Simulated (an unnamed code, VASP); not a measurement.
**CaC2 (C2/c) in two plane-wave programs**

Wanted: the spread between two codes on one cell, functional and k mesh. The cell is taken from a series of runs on this material, whose earlier steps may have relaxed, scaled, displaced or heated it; both programs get it as it stands.

Calculated with the unnamed code; plane waves, with VASP 6.6.1 beside it; PBE0 form with 24.4 % exact exchange.

**1. Set-up**

Symmetry: C2/c, No. 15, monoclinic system. The conventional cell has a = 6.520 Å, b = 4.084 Å, c = 7.291 Å, α = 90.00°, β = 106.09°, γ = 90.00°. Nearest to Ca lie 8 C at 2.55 to 2.80 Å. Nearest to C lie 1 C at 1.25 Å and 4 Ca at 2.55 to 2.80 Å. Nearest to C lie 1 C at 1.25 Å and 4 Ca at 2.55 to 2.80 Å. Farther neighbours are not listed.

As a file:

```
Ca C
1.0
    -2.09690    4.08413    6.98256
     4.42275    0.00000    7.05344
     3.25982    2.04206    0.03544
Ca C
4 8
Direct
  0.29450 0.45548 0.08902
  0.79450 0.95548 0.08902
  0.20550 0.04452 0.91098
  0.70550 0.54452 0.91098
  0.07023 0.49422 0.57050
  0.57023 0.99422 0.57050
  0.03525 0.90030 0.64047
  0.53525 0.40030 0.64047
  0.46475 0.59970 0.35953
  0.96475 0.09970 0.35953
  0.42977 0.00578 0.42950
  0.92977 0.50578 0.42950
```

**2. VASP: single point, PBE0 form with 24.4 % exact exchange**

With cell and atoms fixed, the geometry can't cause a difference; cores, projectors, grids and the points listed under the comparison can.

Lines of VASP's logs that name or quote its potential files are left out.

The run reads the wave functions of an earlier VASP run, which isn't shown here.

INCAR

```
SYSTEM = CaC2
PREC = Accurate
ENCUT = 520
EDIFF = 1E-06
NELM = 100
ISMEAR = -1
SIGMA = 0.01
LREAL = .FALSE.
ALGO = Normal
LHFCALC = .TRUE.
AEXX = 0.244
GGA = PE
LASPH = .TRUE.
NBANDS = 48
PRECFOCK = Fast
LORBIT = 11
LWAVE = .FALSE.
LCHARG = .FALSE.
ISIF = 2
```

POSCAR

```
CaC2
1.0
   -2.0969010000      4.0841291300      6.9825603600
    4.4227459300      0.0000000000      7.0534447600
    3.2598234650      2.0420645650      0.0354422000
Ca C
4 8
Direct
    0.2944991431      0.4554847264      0.0890228337
    0.7944991431      0.9554847264      0.0890228337
    0.2055008569      0.0445152736      0.9109771663
    0.7055008569      0.5445152736      0.9109771663
    0.0702277106      0.4942202718      0.5705044292
    0.5702277106      0.9942202718      0.5705044292
    0.0352545900      0.9003012399      0.6404677814
    0.5352545900      0.4003012399      0.6404677814
    0.4647454100      0.5996987601      0.3595322186
    0.9647454100      0.0996987601      0.3595322186
    0.4297722894      0.0057797282      0.4294955708
    0.9297722894      0.5057797282      0.4294955708
```

KPOINTS

```
Automatic mesh
0
Gamma
1 1 2
0 0 0
```

PAW data sets: Ca_sv and C (PBE family, release 64).

Launch:

```console
export OMP_NUM_THREADS=3
mpirun -np 1 vasp_std
```

Numbers of over 12 decimals in the logs are rounded to 6 here.

Output:

```text
[banner, memory and clock lines left out]
running    1 mpi-ranks, on    1 nodes
 distrk:  each k-point on    1 cores,    1 groups
 distr:  one band on    1 cores,    1 groups
 Offloading initialized ...    1 GPUs detected
 POSCAR found type information on POSCAR CaC
 POSCAR found :  2 types and      12 ions
 LDA part: xc-table for (Slater+PW92), standard interpolation
|                                                                             |
|           W    W    AA    RRRRR   N    N  II  N    N   GGGG   !!!           |
|           W    W   A  A   R    R  NN   N  II  NN   N  G    G  !!!           |
|           W    W  A    A  R    R  N N  N  II  N N  N  G       !!!           |
|           W WW W  AAAAAA  RRRRR   N  N N  II  N  N N  G  GGG   !            |
|           WW  WW  A    A  R   R   N   NN  II  N   NN  G    G                |
|           W    W  A    A  R    R  N    N  II  N    N   GGGG   !!!           |
|                                                                             |
|     Your reciprocal lattice and k-lattice belong to different lattice       |
|     classes:                                                                |
|                                                                             |
|        The reciprocal lattice is triclinic,                                 |
|        whereas your k-lattice is base-centered monoclinic.                  |
|                                                                             |
|     Results are often still useful ...                                      |
|                                                                             |

 found WAVECAR, reading the header
 POSCAR, INCAR and KPOINTS ok, starting setup
 FFT: planning ... GRIDC
 FFT: planning ... GRID_SOFT
 FFT: planning ... GRID
 reading WAVECAR
 the WAVECAR file was read successfully
 initial charge from wavefunction
 entering main loop
       N       E                     dE             d eps       ncg     rms          rms(c)
DAV:   1    -0.963908950926E+02   -0.96391E+02   -0.18072E+00   192   0.574E+00    0.119E+00
DAV:   2    -0.964154524032E+02   -0.24557E-01   -0.86544E-02   248   0.117E+00    0.781E-01
DAV:   3    -0.964128311108E+02    0.26213E-02   -0.66546E-03   264   0.419E-01    0.446E-01
DAV:   4    -0.964113323433E+02    0.14988E-02   -0.15821E-03   280   0.228E-01    0.249E-01
DAV:   5    -0.964108623566E+02    0.46999E-03   -0.49553E-04   272   0.114E-01    0.138E-01
DAV:   6    -0.964107272246E+02    0.13513E-03   -0.19212E-04   312   0.541E-02    0.770E-02
DAV:   7    -0.964106850790E+02    0.42146E-04   -0.35234E-05   288   0.247E-02    0.443E-02
DAV:   8    -0.964106718057E+02    0.13273E-04   -0.96604E-06   232   0.134E-02    0.250E-02
DAV:   9    -0.964106683529E+02    0.34528E-05   -0.32458E-06   216   0.866E-03    0.142E-02
DAV:  10    -0.964106678352E+02    0.51776E-06   -0.96155E-07   160   0.519E-03
   1 F= -.96410668E+02 E0= -.96410668E+02  d E =-.157331E-13
```

From OUTCAR (step 2):

```text
ion  position               nearest neighbor table
   1  0.294  0.455  0.089-   5 2.55   8 2.55   5 2.59   7 2.59
   2  0.794  0.955  0.089-   6 2.55   7 2.55   6 2.59   8 2.59
   3  0.206  0.045  0.911-  11 2.55  10 2.55  11 2.59   9 2.59
   4  0.706  0.545  0.911-  12 2.55   9 2.55  12 2.59  10 2.59
   5  0.070  0.494  0.571-  12 1.25   1 2.55   1 2.59
   6  0.570  0.994  0.571-  11 1.25   2 2.55   2 2.59
   7  0.035  0.900  0.640-  10 1.25   2 2.55   1 2.59
   8  0.535  0.400  0.640-   9 1.25   1 2.55   2 2.59
   9  0.465  0.600  0.360-   8 1.25   4 2.55   3 2.59
  10  0.965  0.100  0.360-   7 1.25   3 2.55   4 2.59
  11  0.430  0.006  0.429-   6 1.25   3 2.55   3 2.59
  12  0.930  0.506  0.429-   5 1.25   4 2.55   4 2.59

  LATTYP: Found a triclinic cell.
 ALAT       =     8.3566293286
 B/A-ratio  =     1.1234223512
 C/A-ratio  =     1.1955735066
 COS(alpha) =     0.0041698934
 COS(beta)  =     0.3366144383
 COS(gamma) =     0.9124693069

 Subroutine GETGRP returns: Found  2 space group operations
 (whereof  2 operations were pure point group operations)

The static configuration has the point symmetry S_2 .

 Found      2 irreducible k-points:

   k-points           NKPTS =      2   k-points in BZ     NKDIM =      2   number of bands    NBANDS=     48

   dimension x,y,z NGX =    64 NGY =   64 NGZ =   30
   dimension x,y,z NGXF=   128 NGYF=  128 NGZF=   60

   ENCUT  =  520.0 eV  38.22 Ry    6.18 a.u.  15.54 15.48  7.15*2*pi/ulx,y,z

   NELECT =      72.0000    total number of electrons

 k-points in reciprocal lattice and weights: Automatic mesh
   0.00000000  0.00000000  0.00000000       0.500
   0.00000000  0.00000000  0.50000000       0.500

  exchange ACFDT corr.  =         0.00000000  see jH, gK, PRB 81, 115126

 average (electrostatic) potential at core
       1 -40.8419       2 -40.8419       3 -40.8419       4 -40.8419       5 -46.6460
       6 -46.6460       7 -46.6452       8 -46.6452       9 -46.6452      10 -46.6452
      11 -46.6460      12 -46.6460

 E-fermi :  -0.0016

 k-point     1 :       0.0000    0.0000    0.0000
  band No.  band energies     occupation
    ...
     32      -0.8632      2.00000
     33      -0.7439      2.00000
     34      -0.6058      2.00000
     35      -0.5107      2.00000
     36      -0.3079      2.00000
     37       4.9378      0.00000
     38       5.3271      0.00000
     39       6.0129      0.00000
     40       6.6787      0.00000
     41       7.0780      0.00000
    ...

 k-point     2 :       0.0000    0.0000    0.5000
  band No.  band energies     occupation
    ...
     32      -1.0445      2.00000
     33      -0.9599      2.00000
     34      -0.9315      2.00000
     35      -0.8629      2.00000
     36      -0.5109      2.00000
     37       3.9355      0.00000
     38       4.9384      0.00000
     39       7.0777      0.00000
     40       7.2340      0.00000
     41       7.6179      0.00000
    ...

  Total        5.7320963      1.4869876      0.8305875      0.0001336     -0.0003411     -1.5854403
  in kB       49.2345684     12.7721502      7.1341467      0.0011478     -0.0029294    -13.6177876
  external PRESSURE =      23.0469551 kB  Pullay stress =       0.0000000 kB

  energy-cutoff  :      520.00
  volume of cell :      186.53
      direct lattice vectors                 reciprocal lattice vectors
    -2.096901000  4.084129130  6.982560360    -0.077217692  0.122425120  0.048418077
     4.422745930  0.000000000  7.053444760     0.075665676 -0.122425120  0.094329787
     3.259823465  2.042064565  0.035442200     0.154435383  0.244850241 -0.096836154

 POSITION                                       TOTAL-FORCE (eV/Angst)
 -----------------------------------------------------------------------------------
      1.68716      1.38456      5.27225        -0.000002     -0.057816      0.001287
      2.85008      3.42663     12.29025        -0.000002     -0.057816      0.001287
      2.73559      2.69957      1.78120         0.000002      0.057816     -0.001287
      3.89851      4.74163      8.79920         0.000002      0.057816     -0.001287
      3.89829      1.45183      3.99654        -0.020370     -0.505279     -0.647932
      5.06122      3.49389     11.01455        -0.020370     -0.505279     -0.647932
      5.99569      1.45186      6.61909         0.020368     -0.505519      0.647126
      2.73587      3.49393      6.58365         0.020368     -0.505519      0.647126
      2.84980      2.63227      7.48780        -0.020368      0.505519     -0.647126
     -0.41002      4.67433      7.45236        -0.020368      0.505519     -0.647126
      0.52445      2.63230      3.05690         0.020370      0.505279      0.647932
      1.68737      4.67437     10.07490         0.020370      0.505279      0.647932
 -----------------------------------------------------------------------------------
    total drift:                               -0.000000     -0.000000     -0.000000

  FREE ENERGIE OF THE ION-ELECTRON SYSTEM (eV)
  ---------------------------------------------------
  free  energy   TOTEN  =       -96.4106678352 eV

  energy  without entropy=      -96.4106678352  energy(sigma->0) =      -96.41066784

 total charge
# of ion       s       p       d       tot
------------------------------------------
    1        2.028   5.873   0.194   8.095
    2        2.028   5.873   0.194   8.095
    3        2.028   5.873   0.194   8.095
    4        2.028   5.873   0.194   8.095
    5        0.948   1.599   0.000   2.547
    6        0.948   1.599   0.000   2.547
    7        0.948   1.599   0.000   2.547
    8        0.948   1.599   0.000   2.547
    9        0.948   1.599   0.000   2.547
   10        0.948   1.599   0.000   2.547
   11        0.948   1.599   0.000   2.547
   12        0.948   1.599   0.000   2.547
--------------------------------------------------
tot         15.698  36.281   0.777  52.755
```

The run ends at a pressure of 2.30 GPa, with forces up to 0.82 eV/Å.

(Part 1 of 2 ends here.)

[Lines on the potential files, build, host, timing and source positions are cut from VASP's logs without a mark.]

[Logs are printed without paths, hosts, clocks, repeated set-up lines and the standing remarks that a program may print on its own settings, such as how far it seeks lower states.]

[Hosts, paths, dates, database ids (printed as entryN), source tags and the programs' standing remarks are cut or masked in the printed files.]

[VASP runs that did not converge can be left out without a line of their own.]
